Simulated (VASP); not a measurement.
Crystal: MgZrF6.

```
CELL_PARAMETERS angstrom
0.00000 3.98802 3.98802
3.98802 0.00000 3.98802
3.98802 3.98802 0.00000
ATOMIC_POSITIONS crystal
Mg 0.50000 0.50000 0.50000
Zr 0.00000 0.00000 0.00000
F 0.74762 0.25238 0.25238
F 0.25238 0.74762 0.74762
F 0.25238 0.74762 0.25238
F 0.74762 0.25238 0.74762
F 0.25238 0.25238 0.74762
F 0.74762 0.74762 0.25238
```

The cell comes from a database or a generator and needn't be the stable form of this composition.

* Program: VASP 6.6.1
* Task: relaxation of cell and atoms
* Functional: PBE
* Potentials or basis: VASP PAW PBE potentials, release 64 (Mg, Zr_sv, F)
* Cutoff: 600 eV
* k mesh: 6 × 6 × 6
* Occupations: gaussian, width 0.02 eV
* Spin: no spin polarisation

At the start: pressure 2.4 GPa; volume 15.86 Å³/atom.

Q: How do energy, volume and symmetry change on relaxing?

A: Over 4 steps the energy falls by 3.2 meV/atom and the volume is 16.31 Å³/atom (+2.9 %); space group Fm-3m (No. 225, to 0.05 Å).

The path:
| step | energy change (eV) | largest force (eV/Å) | pressure (GPa) | volume (Å³) |
| --- | --- | --- | --- | --- |
| 1 | 0.0000 | 0.0425 | 2.39 | 126.85 |
| 2 | -0.0153 | 0.2994 | -1.05 | 131.24 |
| 3 | -0.0210 | 0.1862 | 0.08 | 129.71 |
| 4 | -0.0259 | 0.0091 | 0.02 | 130.49 |

Final structure:
```
Mg Zr F
1.0
     0.00000    4.02582    4.02582
     4.02582    0.00000    4.02582
     4.02582    4.02582    0.00000
Mg Zr F
1 1 6
Direct
  0.50000 0.50000 0.50000
  0.00000 0.00000 0.00000
  0.74846 0.25154 0.25154
  0.25154 0.74846 0.74846
  0.25154 0.74846 0.25154
  0.74846 0.25154 0.74846
  0.25154 0.25154 0.74846
  0.74846 0.74846 0.25154
```

Run time: the PBE cell relaxation behind this (8 atoms in its input) took 6.7 min of wall time on one MPI rank of Intel Xeon Platinum 8488C (Sapphire Rapids). Command: `mpirun -np 1 vasp_std > vasp.out`. The host was shared, so the time is rough.
